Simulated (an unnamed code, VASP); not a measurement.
# TiO2 (Rutile): VASP beside the unnamed code, part 3 of 3

Wanted: the spread between two codes on one cell, functional and k mesh. The cell is taken from a series of runs on this material, whose earlier steps may have relaxed, scaled, displaced or heated it; both programs get it as it stands.

VASP 6.6.1 and the unnamed code.

So far: The starting structure; VASP: zone-centre phonons, PBEsol.

## Step 3: unnamed code: zone-centre phonons, PBEsol

Level of this step: the unnamed code beside VASP: Kohn-Sham DFT, plane waves, PBEsol (unnamed code).

The unnamed code runs on its default PAW (the set named soft_2) files.

The same cell, functional and mesh now go to the unnamed code, which takes its cutoff from its data sets.

File input.yaml:

```yaml
crystal:
  lattice:
    - [4.5922, 0.0, 0.0]
    - [0.0, 4.5922, 0.0]
    - [0.0, 0.0, 2.9574]
  atoms:
    - { symbol: Ti, position: [0.0, 0.0, 0.0] }
    - { symbol: Ti, position: [0.5, 0.5, 0.5] }
    - { symbol: O, position: [0.304718108, 0.304718108, 0.0] }
    - { symbol: O, position: [0.195281892, 0.804718108, 0.5] }
    - { symbol: O, position: [0.695281892, 0.695281892, 0.0] }
    - { symbol: O, position: [0.804718108, 0.195281892, 0.5] }
kpoints:
  mp_grid: { grid: [6, 6, 10] }
hamiltonian:
  xc: pbesol
scf:
  occupations: { method: fixed }
output:
  eigenvalues: true
phonons:
  method: dfpt
  dielectric: true
  rigid_motions: translations
```

Command:

```sh
dft run input.yaml --threads 4 --pin off --max-ram 16384MiB --backend cpu --events-out ev --progress --plain --runs-dir out
```

Numbers of over 12 decimals in the logs are rounded to 6 here.

Output:

```text
Engine: dft, aarch64-unknown-linux-gnu
Pseudopotentials: kind: paw
Pseudopotential: Ti, paw, valence charge 12, recommended cutoff 420 eV (normal), Ti.paw
Pseudopotential: O, paw, valence charge 6, recommended cutoff 420 eV (normal), O.paw
Functional definition: PBEsol
  exchange = pbesol_x
  correlation = pbesol_c
Crystal: 6 atoms, lattice volume = 62.367 Å³
Basis set: ecut = 420 eV, 1217 PW (Γ), exchange–correlation on 64×64×40 points (8 copies of the dense FFT grid, shifted against one another)
Bands: 30, of which v1, the nominal top of the filled ones, is band 24 counted from 1 (23 counted from 0)
Symmetry: 16 space group operations
k-points: 184 of 360 (irreducible under 1 space group operation, time reversal used)
Non-local potential: Ti, projectors of the file, l = 0: 3, l = 1: 2, l = 2: 3, l = 3: 1
Non-local potential: O, projectors of the file, l = 0: 2, l = 1: 2, l = 2: 1
PAW form: soft (Blöchl's): semilocal exchange-correlation on the pseudo side does not see the compensation charge
PAW frozen core: Ti, regenerated for the run's functional, and the local potential with it (the file was generated under x = pbe(κ = 0.804, μ = 0.219515), c = pbe(β = 0.066725))
PAW frozen core: O, regenerated for the run's functional, and the local potential with it (the file was generated under x = pbe(κ = 0.804, μ = 0.219515), c = pbe(β = 0.066725))
PAW one-centre angular grid: Ti, 590 points (default); XC on 64 Gauss nodes
PAW one-centre angular grid: O, 110 points (default); XC on 64 Gauss nodes
Initial density: superposition of atomic densities (neutral atoms: chi_scale 0, normalization atom), corrected by the library's trained network
Initial wavefunctions: pseudopotential atomic-orbital guess
Functional: x = pbesol(κ = 0.804, μ = 0.123457), c = pbesol(β = 0.046)
SCF iter   1: F=—  HF=-7199.645750 eV  |F-HF|=—  |Δ(HF+E_count)|=         —  Δρ=1.94e-2  dr2=1.98e-1  ethr=1.77e-3  ⟨swp⟩=3.8  Hψ=20592  notcnv=0  defer=383
preconditioner: auto → Resta (q_TF=auto, 2.612 Å⁻¹)  ε∞=9.1  [insulator: Δε(μ)=1.667 eV  Ē_g=9.319 eV  n_scr=18 (ndim 8)  ℏωp=26.6 eV  f_vac=0.017  ε∞_Penn≈9.1]
SCF iter   2: F=—  HF=-7199.612027 eV  |F-HF|=—  |Δ(HF+E_count)|=   3.37e-2  Δρ=9.02e-3  dr2=4.60e-2  ethr=4.13e-4  ⟨swp⟩=2.0  Hψ=9453  notcnv=0  defer=701
SCF iter   3: F=—  HF=-7199.603948 eV  |F-HF|=—  |Δ(HF+E_count)|=   8.08e-3  Δρ=2.61e-3  dr2=3.46e-3  ethr=9.58e-5  ⟨swp⟩=2.0  Hψ=7855  notcnv=0  defer=693
SCF iter   4: F=—  HF=-7199.603326 eV  |F-HF|=—  |Δ(HF+E_count)|=   6.22e-4  Δρ=6.56e-4  dr2=1.94e-4  ethr=7.20e-6  ⟨swp⟩=2.0  Hψ=9645  notcnv=0  defer=726
SCF iter   5: F=—  HF=-7199.603369 eV  |F-HF|=—  |Δ(HF+E_count)|=   4.36e-5  Δρ=1.12e-4  dr2=8.84e-6  ethr=4.04e-7  ⟨swp⟩=2.8  Hψ=8361  notcnv=0  defer=663
SCF iter   6: F=—  HF=-7199.603374 eV  |F-HF|=—  |Δ(HF+E_count)|=   4.58e-6  Δρ=4.57e-5  dr2=1.09e-6  ethr=1.84e-8  ⟨swp⟩=2.0  Hψ=9559  notcnv=0  defer=268
SCF iter   7: F=—  HF=-7199.603375 eV  |F-HF|=—  |Δ(HF+E_count)|=   6.54e-7  Δρ=6.82e-6  dr2=3.43e-8  ethr=2.26e-9  ⟨swp⟩=2.7  Hψ=10003  notcnv=0  defer=268
SCF iter   8: F=—  HF=-7199.603375 eV  |F-HF|=—  |Δ(HF+E_count)|=   2.22e-8  Δρ=1.65e-6  dr2=2.76e-9  ethr=7.15e-11  ⟨swp⟩=2.3  Hψ=8388  notcnv=0  defer=268
SCF iter   9: F=—  HF=-7199.603375 eV  |F-HF|=—  |Δ(HF+E_count)|=  7.37e-10  Δρ=4.28e-7  dr2=1.31e-10  ethr=5.76e-12  ⟨swp⟩=2.0  Hψ=7400  notcnv=0  defer=268
SCF iter  10: F=-7199.603375 eV  HF=-7199.603375 eV  |F-HF|=0.00e0  |Δ(HF+E_count)|=  2.91e-11  Δρ=7.39e-8  dr2=3.29e-12  ethr=1.00e-12  ⟨swp⟩=10.8  Hψ=27565  notcnv=0
SCF 1 converged in 10 iterations: F = -7199.603375 eV  dr2 = 3.29e-12
  greatest PAW one-centre occupation: 0.999 electrons in one spin orbital (limit 2), on the Ti atom at site 1 (counted from 0), in its partial waves of l = 0
DFPT response loops at Γ: preconditioner auto → Resta (q_TF=auto, 2.612 Å⁻¹)  ε∞=5.7 (no band partly filled); β = 1.00, the filter's whole step (`scf.mixing.beta` (0.50) is not read by the response loops at its default; to damp them type it under 1.00, their step now; it binds the ground state too); Broyden in place of MSR1
── the response to a field inside a basis, on 6×6×10 k-points: an SCF that follows is theirs, and a resumed run solves both again ──
Bands: 25, of which v1, the nominal top of the filled ones, is band 24 counted from 1 (23 counted from 0)
k-points: 30 of 360
Initial density: handed on by an earlier stage of this run
Initial wavefunctions: pseudopotential atomic-orbital guess (no wavefunctions were taken with the density)
Eigensolver: Dense (30 Hₖ)
SCF iter   1: F=—  HF=-7199.593500 eV  |F-HF|=—  |Δ(HF+E_count)|=         —  Δρ=5.47e-4  dr2=3.45e-5  ethr=1.00e-1
preconditioner: auto → Resta (q_TF=auto, 2.612 Å⁻¹)  ε∞=10.4  [insulator: Δε(μ)=1.997 eV  Ē_g=8.668 eV  n_scr=18 (ndim 8)  ℏωp=26.6 eV  f_vac=0.012  ε∞_Penn≈10.4]
SCF iter   2: F=—  HF=-7199.593500 eV  |F-HF|=—  |Δ(HF+E_count)|=   2.28e-8  Δρ=2.61e-4  dr2=1.91e-5  ethr=7.18e-8
SCF iter   3: F=—  HF=-7199.593500 eV  |F-HF|=—  |Δ(HF+E_count)|=   1.92e-7  Δρ=1.38e-4  dr2=2.57e-6  ethr=3.99e-8
SCF iter   4: F=-7199.593500 eV  HF=-7199.593500 eV  |F-HF|=1.43e-8  |Δ(HF+E_count)|=   1.76e-7  Δρ=1.65e-5  dr2=8.72e-8  ethr=5.35e-9
SCF 1 converged in 4 iterations: F = -7199.593500 eV  dr2 = 8.72e-8
DFPT response loops at Γ: preconditioner auto → Resta (q_TF=auto, 2.612 Å⁻¹)  ε∞=5.5 (no band partly filled); β = 1.00, the filter's whole step (`scf.mixing.beta` (0.50) is not read by the response loops at its default; to damp them type it under 1.00, their step now; it binds the ground state too); Broyden in place of MSR1
SCF converged after 10 iterations
Free energy (F): -7199.603375 eV
Harris-Foulkes:  -7199.603375 eV  (|F-HF|=0.00e0)
Internal energy: -7199.603375 eV  (E = F + TS)
E sigma→0 (E₀):  -7199.603375 eV
Fermi energy:    9.035202 eV
--- Per-component energies (eV) ---
  E_band       = -393.292584
  E_kinetic    = 1243.177373
  E_local      = -3078.476573  (includes V_loc(G=0)·N_el)
  E_nonlocal   = 200.083310
  E_hartree    = 1168.028383
  E_xc         = -486.814656
  E_vxc        = -619.679292  (∫ρ·V_xc dr)
  E_paw        = -2648.511038  (= ΣΔE_a)
  E_vpaw       = -474.464216  (= ΣTr[D̂ρ^β])
  E_aug_tail   = 0.010036  (compensation charges beyond the density's cutoff)
  E_ewald      = -3597.520130
  E_core_change = 0.419920  (= ΣΔE_core)
  E_smearing   = -0.000000  (= −TS)
  E_closure    = -0.000000  (closes the sum)
  Σ components = -7199.603375   (vs F -7199.603375, Δ=0.00e0)
--- Band table (eV; the first three rows and the last of 184) ---
  k-point 0: bands = [... 20 lower, 8.3323, 8.5865, 8.5865, 9.0352, 10.8890, 11.1785, 11.4344, 11.5267, ... 2 higher]
  k-point 1: bands = [... 20 lower, 7.8993, 8.3793, 8.3793, 8.9869, 11.1495, 11.2813, 11.3645, 11.6612, ... 2 higher]
  k-point 2: bands = [... 20 lower, 7.0648, 7.8580, 7.8580, 8.7695, 11.2571, 11.4761, 11.6313, 11.9854, ... 2 higher]
  k-point 183: bands = [... 20 lower, 7.7331, 7.7331, 8.3592, 8.3592, 11.6239, 11.6239, 12.2459, 12.2459, ... 2 higher]
--- Phonons (Γ-DFPT): 4 representative perturbations + reference, on 184 of 360 k-points (Σ response iterations 16) ---
  k mesh reduced under 1 symmetry operation, with k and −k counted as one. Each operation leaves every solved perturbation unchanged. A smaller set is not considered because the run solves the response to a homogeneous field
  ASR residual: 1.432e-5 → 0.000e0 eV/Å²; symmetrization residual: 3.925e-6 eV/Å²
  ASR residual per site (eV/Å²): 6.40e-6 6.40e-6 1.43e-5 1.43e-5 1.43e-5 1.43e-5
  Γ frequencies (cm⁻¹): -46.05 0.00 0.00 0.00 54.09 62.78 62.78 145.58 363.46 363.46 370.46 414.91 440.49 440.49 469.59 469.59 582.15 788.24
  ε∞ (high-frequency dielectric tensor):
        7.442443     0.000000     0.000000
        0.000000     7.442443     0.000000
        0.000000     0.000000     8.883701
  softest optical mode at Γ: -46.05 cm⁻¹; the repairs (sum rule, projections) moved no ω² at Γ by more than (1.20 cm⁻¹)²
  Born effective charges Z* (e; rows j = field, columns β = displacement):
    site 0:
         6.28181    1.01081    0.00000
         1.01081    6.28181    0.00000
         0.00000    0.00000    7.67868
    site 1:
         6.28181   -1.01081    0.00000
        -1.01081    6.28181    0.00000
         0.00000    0.00000    7.67868
    site 2:
        -3.14090   -1.79820    0.00000
        -1.79820   -3.14090    0.00000
         0.00000    0.00000   -3.83934
    site 3:
        -3.14090    1.79820    0.00000
         1.79820   -3.14090    0.00000
         0.00000    0.00000   -3.83934
    site 4:
        -3.14090   -1.79820    0.00000
        -1.79820   -3.14090    0.00000
         0.00000    0.00000   -3.83934
    site 5:
        -3.14090    1.79820    0.00000
         1.79820   -3.14090    0.00000
         0.00000    0.00000   -3.83934
  Z* charge neutrality: 3.333e-3 e pre-enforcement
  solved inside a basis spanned on kpoints, on 6×6×10 k-points, its susceptibility summed on 8×8×14: ε∞ is read to err by 2.6e-2, Z* by 3.0e-2 e (field_mesh: kpoints solves on kpoints); Z* is corrected for what the basis lacks
  optical modes at Γ without the LO–TO term, one row a degenerate level:
      ω (cm⁻¹)  modes    IR ((D/Å)²/amu)
        -46.05      1           141.8609
         54.09      1             0.0000
         62.78      2           189.3141
[...]
optical modes at Γ + LO–TO along q̂ = [1.0000, 0.0000, 0.0000]:
      ω (cm⁻¹)  modes    IR ((D/Å)²/amu)
[...]
optical modes at Γ + LO–TO along q̂ = [0.0000, 1.0000, 0.0000]:
      ω (cm⁻¹)  modes    IR ((D/Å)²/amu)
[...]
optical modes at Γ + LO–TO along q̂ = [0.0000, 0.0000, 1.0000]:
      ω (cm⁻¹)  modes    IR ((D/Å)²/amu)
[...]
363.46      2             8.3467
        370.46      1             0.0000
        414.91      1             0.0000
        440.49      2             0.0000
        469.59      2            31.4954
        582.15      1             0.0000
        737.55      1           141.8609
        788.24      1             0.0000
```

Run time: 87 s. Hardware: 4 threads of Arm Neoverse V1, shared host; peak memory 1.7 GiB.

In the SCF lines HF is the Harris–Foulkes energy and dr2 the Hartree energy of the density residual, in eV; the loop may stop once dr2 is under the threshold and the program's other checks hold. Hψ counts applications of the Hamiltonian.

## Step 4: Comparison

Known differences besides the potentials themselves: fixed occupations in the unnamed code, narrow Gaussian smearing in VASP; VASP's response is taken on the typed mesh, the unnamed code refines its own for the field response alone; the cutoff is 420 eV in the unnamed code and 600 eV in VASP; the unnamed code makes its cores anew for this functional, VASP keeps those of its PBE data sets. Total energies have different zeros and are not compared.

Compared:

```csv
quantity,unnamed code,VASP,difference
ε∞ xx,7.44,7.50,-0.73 %
ε∞ yy,7.44,7.50,-0.73 %
ε∞ zz,8.88,8.96,-0.86 %
Born charge of Ti1 (mean of the diagonal) (e),6.75,6.78,-0.03
Born charge of O3 (mean of the diagonal) (e),-3.37,-3.39,+0.01
"optical mode 1 (imaginary, printed as negative) (cm⁻¹)",-46.0,32.2,-78.3
optical mode 2 (cm⁻¹),54.1,68.5,-21.01 %
optical mode 3 to 4 (cm⁻¹),62.8,85.0,-26.16 %
optical mode 5 (cm⁻¹),145.6,142.2,+2.37 %
optical mode 6 to 7 (cm⁻¹),363.5,365.9,-0.68 %
optical mode 8 (cm⁻¹),370.5,373.4,-0.78 %
optical mode 9 (cm⁻¹),414.9,414.0,+0.22 %
optical mode 10 to 11 (cm⁻¹),440.5,443.1,-0.59 %
optical mode 12 to 13 (cm⁻¹),469.6,473.2,-0.76 %
optical mode 14 (cm⁻¹),582.1,587.0,-0.83 %
optical mode 15 (cm⁻¹),788.2,789.6,-0.18 %
```

Modes are paired by rising frequency, not by their patterns, so a pair may set unlike modes beside each other; they are those without the splitting of longitudinal modes.

## Step 5: Outcome

- r.m.s. difference of the optical zone-centre modes, each program's sorted by frequency (zone-centre phonons, PBEsol): 22 cm⁻¹
- difference in optical mode 3 to 4 (zone-centre phonons, PBEsol): -26.2 %

**Reading.** The r.m.s. difference of the optical zone-centre modes, each program's sorted by frequency is 22 cm⁻¹ (zone-centre phonons, PBEsol). Among the rows given in per cent, the largest difference of the zone-centre phonons, PBEsol pair is in optical mode 3 to 4, -26.2 %. What causes the difference of the zone-centre phonons, PBEsol pair stays open here. How closely two codes agree says nothing of how well the functional describes the real material.

[Lines on the potential files, build, host, timing and source positions are cut from VASP's logs without a mark.]

[Logs are printed without paths, hosts, clocks, repeated set-up lines and the standing remarks that a program may print on its own settings, such as how far it seeks lower states.]

[Hosts, paths, dates, database ids (printed as entryN), source tags and the programs' standing remarks are cut or masked in the printed files.]

[VASP runs that did not converge can be left out without a line of their own.]
